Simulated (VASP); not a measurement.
**VASP inputs for BPO4 (strained measured structure)**

INCAR

```
ISMEAR = -1
PREC = Accurate
NSW = 0
LREAL = .FALSE.
SIGMA = 0.02
NBANDS = 25
NELM = 120
EDIFF = 1E-7
LWAVE = .FALSE.
LCHARG = .FALSE.
ENCUT = 520
GGA = PE
LASPH = .TRUE.
IBRION = -1
ISIF = 2
```

KPOINTS

```
KPOINTS created by Atomic Simulation Environment
0
Gamma
8 8 8
0 0 0
```

KPOINTS_OPT

```
special points
10
Reciprocal
0.0000000000 0.0000000000 0.0000000000 1
0.0000000000 0.0000000000 0.5000000000 1
0.2500000000 0.2500000000 0.2500000000 1
0.0000000000 0.5000000000 0.0000000000 1
0.5000000000 0.5000000000 -0.5000000000 1
0.3568055044 0.6431944956 -0.3568055044 1
-0.3568055044 0.3568055044 0.3568055044 1
-0.2136110088 0.2136110088 0.5000000000 1
0.5000000000 0.5000000000 -0.2136110088 1
0.0416670000 -0.0416670000 0.3125000000 1
```

POSCAR

```
B  P  O
 1.0000000000000000
    -2.2528897262999998    2.2528897262999998    3.3289322804000001
     2.2528897262999998   -2.2528897262999998    3.3289322804000001
     2.2528897262999998    2.2528897262999998   -3.3289322804000001
 B   P   O
   1   1   4
Cartesian
 -0.0000000000000004  2.2528897263000007  1.6644661402000005
  0.0000000000000000 -0.0000000000000000 -0.0000000000000000
  0.5409436291558662  1.1606405026422113  0.8446258412325640
 -1.0922492236577885  1.7119460971441338  2.4843064391674377
  1.7119460971441340  1.0922492236577892  4.1735581216325643
  3.3451389499577884  0.5409436291558661 -0.8446258412325639
```

VASP ran with the recommended PBE PAW datasets (32 valence electrons in the cell).

Q: Predict the results.

A: gap between bands v and c 7.26 eV; least direct gap 7.31 eV; pressure 1.6 GPa; largest force 0.30 eV/Å.

Band v is the last that the valence electrons fill when counted band by band, and c is the next. Levels in eV from the top of v:

```
point    v−1      v     c   c+1
    Γ  -0.05  -0.05  7.26  8.57
    X  -0.11  -0.09  9.28  9.75
    P  -0.28  -0.27  9.38  9.62
    N  -0.29  -0.08  8.87  9.59
    M  -0.05  -0.05  9.82  9.91
    S  -0.38  -0.10  9.37  9.58
  S_0  -0.38  -0.10  9.37  9.58
    R  -0.36  -0.19  9.40  9.74
```

The PBE single point behind this (6 atoms in its input) took 2 min of wall time on one MPI rank of Intel Xeon Platinum 8488C. Command: `mpirun -np 1 vasp_std`. The host was shared with other jobs.
